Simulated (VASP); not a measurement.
# CrO₂: magnetic anisotropy, by functional

CrO₂, P4_2/mnm (no. 136), 6 atoms in the cell.

| Functional | Largest energy difference between the axes (meV per magnetic atom) | Spin moment (muB per cell) | Time (s) |
|---|---|---|---|
| PBE | 0.04 | 0.00 | 122 |
| LDA | 0.03 | 0.00 | 116 |

Limits: Only antiparallel moments were run, and another order may be the real one; the mesh and smearing weren't varied, so small differences aren't settled; the dipole interaction of the moments (shape anisotropy) isn't included; these are results with U (3 eV on Cr d).

## Input of the first row

INCAR.step1:
```
ALGO = Normal
EDIFF = 1E-8
ENCUT = 450
GGA = PE
GGA_COMPAT = F
ISMEAR = 0
ISPIN = 2
ISYM = 2
LASPH = T
LCHARG = T
LDAU = T
LDAUJ = 0 0
LDAUL = 2 -1
LDAUPRINT = 1
LDAUTYPE = 2
LDAUU = 3 0
LMAXMIX = 4
LORBIT = 11
LREAL = F
LWAVE = F
MAGMOM = 4 -4 0 0 0 0
NBANDS = 36
NELM = 200
PREC = Accurate
SIGMA = 0.05
```

INCAR.step2, as INCAR.step1 but for:
```
- ISPIN = 2
- LCHARG = T
- MAGMOM = 4 -4 0 0 0 0
- NBANDS = 36
+ ICHARG = 11
+ LCHARG = F
+ LORBMOM = T
+ LSORBIT = T
+ MAGMOM = 0 0 4 0 0 -4 0 0 0 0 0 0 0 0 0 0 0 0
+ NBANDS = 72
+ SAXIS = 0 0 1
```

INCAR.step3, as INCAR.step2 but for:
```
- SAXIS = 0 0 1
+ SAXIS = 1 0 0
```

KPOINTS:
```
k-points
0
Gamma
  6 6 8
```

POSCAR:
```
CrO2
1.0
    4.4210000000      0.0000000000      0.0000000000
    0.0000000000      4.4210000000      0.0000000000
    0.0000000000      0.0000000000      2.9170000000
Cr O
2 4
Direct
    0.5000000000      0.5000000000      0.5000000000
    0.0000000000      0.0000000000      0.0000000000
    0.8010000000      0.1990000000      0.5000000000
    0.6990000000      0.6990000000      0.0000000000
    0.1990000000      0.8010000000      0.5000000000
    0.3010000000      0.3010000000      0.0000000000
```

Commands (each step's output is kept before the next begins):
```
cat potpaw_PBE.64/Cr_pv/POTCAR potpaw_PBE.64/O/POTCAR > POTCAR
cp INCAR.step1 INCAR
mpirun -np 4 vasp_std > vasp.out
cp INCAR.step2 INCAR
mpirun -np 4 vasp_ncl > vasp.out
cp INCAR.step3 INCAR
mpirun -np 4 vasp_ncl > vasp.out
```

Changes of the last row against the first:
```
(all steps)
- GGA = PE
+ GGA = CA
+ VOSKOWN = 1
- cat potpaw_PBE.64/Cr_pv/POTCAR potpaw_PBE.64/O/POTCAR > POTCAR
+ cat potpaw_LDA.64/Cr_pv/POTCAR potpaw_LDA.64/O/POTCAR > POTCAR
```

VASP 6.6.1 took 122 s on 4 cores (Intel Xeon 6975P-C (Granite Rapids)), a shared host.
